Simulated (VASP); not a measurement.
# BW (Cmcm) in VASP: single point with r2SCAN

Aim: the single point of BW with r2SCAN.

Program: VASP 6.6.1. These are calculated values, not measurements. Logs are shortened: lines on timing, memory, paths and dates and some standing lists are left out, and cuts for length are marked.

### 1 The cell of the first run

It takes space group Cmcm (No. 63, orthorhombic). The conventional cell has a = 3.162 Å, b = 8.482 Å, c = 3.095 Å, α = 90.00°, β = 90.00°, γ = 90.00°. B (site symmetry m2m) has 2 B at 1.86 Å and 7 W at 2.32 to 2.50 Å within 2.5 Å. Within 3.2 Å of W (site symmetry m2m) lie 7 B at 2.32 to 2.50 Å and 10 W at 2.84 to 3.16 Å.

### 2 Single point, r2SCAN

File POSCAR:

```
BW
1.0
    1.5809060600     -4.2411156800      0.0000000000
    1.5809060600      4.2411156800      0.0000000000
    0.0000000000      0.0000000000      3.0951265000
B W
2 2
Direct
    0.5610218400      0.4389781600      0.2500000000
    0.4389781600      0.5610218400      0.7500000000
    0.8553852300      0.1446147700      0.2500000000
    0.1446147700      0.8553852300      0.7500000000
```

File INCAR.step1:

```
PREC = Accurate ; ENCUT = 520
ISMEAR = 0 ; SIGMA = 0.1
LREAL = False ; LASPH = True
NELM = 80 ; NBANDS = 25
GGA = PE ; ALGO = Normal
EDIFF = 1E-4 ; LWAVE = True
LCHARG = False
```

File INCAR.step2:

```
PREC = Accurate ; ENCUT = 520
EDIFF = 1E-6 ; ISMEAR = 0
SIGMA = 0.1 ; LREAL = False
LASPH = True ; NELM = 80
ALGO = Normal ; ISIF = 2
LWAVE = False ; LCHARG = False
METAGGA = R2SCAN ; LMIXTAU = True
NBANDS = 25 ; ISTART = 1
```

File KPOINTS:

```
Automatic mesh
0
Gamma
  6 6 6
```

Potentials or basis: VASP PAW PBE potentials, release 64 (B, W_sv).

Started as:

```bash
$ cat potpaw_PBE.64/B/POTCAR potpaw_PBE.64/W_sv/POTCAR > POTCAR
$ cp INCAR.step1 INCAR
$ mpirun -np 1 vasp_std > vasp.out
$ cp INCAR.step2 INCAR
$ mpirun -np 1 vasp_std > vasp.out
```

OUTCAR:

```text
PREC = Accurate
   ENCUT = 520
   EDIFF = 1E-6
   ISMEAR = 0
   LREAL = False
   LASPH = True
   NELM = 80
   ISIF = 2
   METAGGA = R2SCAN
   ISTART = 1

 ion  position               nearest neighbor table
   1  0.561  0.439  0.250-   2 1.86   2 1.86   4 2.32   4 2.32   4 2.32   4 2.32   3 2.35   3 2.35
                             3 2.50
   2  0.439  0.561  0.750-   1 1.86   1 1.86   3 2.32   3 2.32   3 2.32   3 2.32   4 2.35   4 2.35
                             4 2.50
   3  0.855  0.145  0.250-   2 2.32   2 2.32   2 2.32   2 2.32   1 2.35   1 2.35   1 2.50   4 2.84
                             4 2.84   4 2.84   4 2.84   4 2.90   4 2.90
   4  0.145  0.855  0.750-   1 2.32   1 2.32   1 2.32   1 2.32   2 2.35   2 2.35   2 2.50   3 2.84
                             3 2.84   3 2.84   3 2.84   3 2.90   3 2.90

  LATTYP: Found a base centered orthorhombic cell.
 ALAT       =     3.1618121200
 B/A-ratio  =     2.6827120139
 C/A-ratio  =     0.9789090504

  Lattice vectors:

 A1 = (   1.5809060600,  -4.2411156800,   0.0000000000)
 A2 = (   1.5809060600,   4.2411156800,   0.0000000000)
 A3 = (   0.0000000000,   0.0000000000,   3.0951265000)

Analysis of symmetry for initial positions (statically):
=====================================================================
 Subroutine PRICEL returns:
 Original cell was already a primitive cell.

 Routine SETGRP: Setting up the symmetry group for a
 base centered orthorhombic supercell.

 Subroutine GETGRP returns: Found  8 space group operations
 (whereof  4 operations were pure point group operations)
 out of a pool of  8 trial point group operations.

The static configuration has the point symmetry C_2h.
 The point group associated with its full space group is D_2h.

Analysis of symmetry for dynamics (positions and initial velocities):
=====================================================================
 Subroutine PRICEL returns:
 Original cell was already a primitive cell.

 Routine SETGRP: Setting up the symmetry group for a
 base centered orthorhombic supercell.

 Subroutine GETGRP returns: Found  8 space group operations
 (whereof  4 operations were pure point group operations)
 out of a pool of  8 trial point group operations.

The dynamic configuration has the point symmetry C_2h.
 The point group associated with its full space group is D_2h.

 Subroutine INISYM returns: Found  8 space group operations
 (whereof  4 operations are pure point group operations),
 and found     1 'primitive' translations

[... 97 lines left out ...]
   NELM   =     80;   NELMIN=  2; NELMDL=  0     # of ELM steps
   EDIFF  = 0.1E-05   stopping-criterion for ELM
   LREAL  =      F    real-space projection
   EDIFFG = 0.1E-04   stopping-criterion for IOM
   NSW    =      0    number of steps for IOM
   IBRION =     -1    ionic relax: 0-MD 1-quasi-New 2-CG
   NFREE  =      0    steps in history (QN), initial steepest desc. (CG)
   ISIF   =      2    stress and relaxation
   ISYM   =      2    0-nonsym 1-usesym 2-fastsym
   POTIM  = 0.5000    time-step for ionic-motion
   TEBEG  =    0.0;   TEEND  =   0.0 temperature during run
   PSTRESS=    0.0 pullay stress
   NELECT =      34.0000    total number of electrons
   NUPDOWN=      -1.0000    fix difference up-down
   EMIN   =  10.00;   EMAX   =-10.00  energy-range for DOS
   EFERMI =   0.00;   METHOD = LEGACY
   ISMEAR =     0;   SIGMA  =   0.10  broadening in eV -4-tet -1-fermi 0-gaus
   EFERMI_NEDOS =   21; number of points for ismear=-14 and -15
   IALGO  =     38    algorithm
   IMIX   =      4    mixing-type and parameters
     AMIX     =   0.40;   BMIX     =  1.00
     AMIX_MAG =   1.60;   BMIX_MAG =  1.00
  volume/ion in A,a.u.               =      10.38        70.02
  Fermi-wavevector in a.u.,A,eV,Ry     =   1.531803  2.894688 31.924992  2.346421
  Thomas-Fermi vector in A             =   2.639097
   LORBIT       =      0    0 simple, 1 ext, 2 COOP (PROOUT), +10 PAW based schemes
   METAGGA = R2SCAN    functional components
   LHFCALC =     F    Hartree Fock is set to
   AEXX    =    0.0000 exact exchange contribution
   IVDW    =     0    specifies the selected vdW correction
   LEPSILON=     F    determine dielectric tensor
   LRPA    =     F    only Hartree local field effects (RPA)
 non-spin polarized calculation
 Gauss-broadening in eV      SIGMA  =   0.10
  energy-cutoff  :      520.00
  volume of cell :       41.50
 maximum number of plane-waves:      1132
 NGX is ok and might be reduce to    36
   NGX = 17   NGY = 17   NGZ = 11

 number of electron      34.0000004 magnetization

 Free energy of the ion-electron system (eV)
  ---------------------------------------------------
  ext. energy  EPLUGINS =         0.00000000
  ---------------------------------------------------
  free energy    TOTEN  =      -118.81894235 eV

  energy without entropy =     -118.81060561  energy(sigma->0) =     -118.81477398

 E-fermi :  12.1006     XC(G=0): -14.9838

 val. band max:       12.0650492289   @ k =   0.3333   0.3333   0.0000
 cond. band min:      12.1108912011   @ k =   0.5000   0.5000   0.5000
 fundamental gap:      0.0458419722
 Fermi energy:        12.1005639122

 k-point     1 :       0.0000    0.0000    0.0000
  band No.  band energies     occupation
      1     -64.5421      2.00000
      2     -64.4233      2.00000
      3     -28.5775      2.00000
      4     -28.1745      2.00000
      5     -28.1733      2.00000
      6     -27.9342      2.00000
[... 661 lines left out ...]
     24      18.0708      0.00000
     25      19.3112      0.00000

 [... further k-points ...]

------------------------ aborting loop because EDIFF is reached ----------------------------------------

  FORCE on cell =-STRESS in cart. coord.  units (eV):
  Direction    XX          YY          ZZ          XY          YZ          ZX
  --------------------------------------------------------------------------------------
  -------------------------------------------------------------------------------------
  Total       -0.2046096      0.0678196      0.1854766      0.0000000      0.0000000      0.0000000
  in kB       -7.8984543      2.6180081      7.1598694      0.0000000      0.0000000      0.0000000
  external PRESSURE =       0.6264744 kB  Pullay stress =       0.0000000 kB

 VOLUME and BASIS-vectors are now :
 -----------------------------------------------------------------------------
  energy-cutoff  :      520.00
  volume of cell :       41.50
      direct lattice vectors                 reciprocal lattice vectors
     1.580906060 -4.241115680  0.000000000     0.316274327 -0.117893507  0.000000000
     1.580906060  4.241115680  0.000000000     0.316274327  0.117893507  0.000000000
     0.000000000  0.000000000  3.095126500     0.000000000  0.000000000  0.323088572

 POSITION                                       TOTAL-FORCE (eV/Angst)
 -----------------------------------------------------------------------------------
      1.58091     -0.51760      0.77378         0.000000     -0.034960     -0.000000
      1.58091      0.51760      2.32134         0.000000      0.034960     -0.000000
      1.58091     -3.01446      0.77378         0.000000     -0.037041      0.000000
      1.58091      3.01446      2.32134         0.000000      0.037041     -0.000000
 -----------------------------------------------------------------------------------
    total drift:                               -0.000000     -0.000000      0.000000

  FREE ENERGIE OF THE ION-ELECTRON SYSTEM (eV)
  ---------------------------------------------------
  free  energy   TOTEN  =      -118.8189423536 eV

  energy  without entropy=     -118.8106056138  energy(sigma->0) =     -118.81477398
```

Wall time 2.9 min (1 thread of AMD EPYC 7R13 (Zen 3), shared host); peak memory 0.18 GiB.

What came out:

```
Free energy            : -118.8189 eV
Pressure               : 0.1 GPa
Largest force          : 0.037 eV/Å
Band gap on the k mesh : zero (bands 17 and 18 overlap by 3.92 eV)
```

Forces on the atoms (eV/Å):
```
B    0.000 -0.035  0.000
B    0.000  0.035  0.000
W    0.000 -0.037  0.000
W    0.000  0.037  0.000
```

Stress tensor (GPa, compression positive):
```
-0.79  0.00  0.00
 0.00  0.26  0.00
 0.00  0.00  0.72
```

Levels at points of the mesh, in eV from the Fermi level:
| k point | band 14 | band 15 | band 16 | band 17 | band 18 | band 19 | band 20 | band 21 |
| --- | --- | --- | --- | --- | --- | --- | --- | --- |
| (0.00, 0.00, 0.00) | -4.81 | -2.94 | -1.42 | -0.79 | -0.07 | 1.12 | 1.31 | 2.30 |
| (0.50, 0.00, 0.00) | -4.65 | -3.31 | -2.65 | -0.68 | -0.12 | 1.41 | 1.65 | 2.61 |
| (0.50, 0.50, 0.00) | -5.01 | -3.78 | -0.76 | -0.27 | 0.85 | 0.91 | 2.09 | 2.13 |
| (0.00, 0.00, 0.50) | -5.50 | -4.10 | -4.10 | 2.19 | 2.19 | 2.60 | 2.60 | 3.53 |
| (0.50, 0.00, 0.50) | -5.58 | -3.47 | -3.47 | 2.42 | 2.42 | 2.96 | 2.96 | 5.85 |
| (0.50, 0.50, 0.50) | -4.22 | -3.44 | -3.44 | -1.26 | -1.26 | 0.01 | 0.01 | 2.73 |

Caveat: the PAW data sets were made with another functional, which shifts forces and pressure a little; spin-orbit coupling is left out, which moves the levels of the heavy elements.
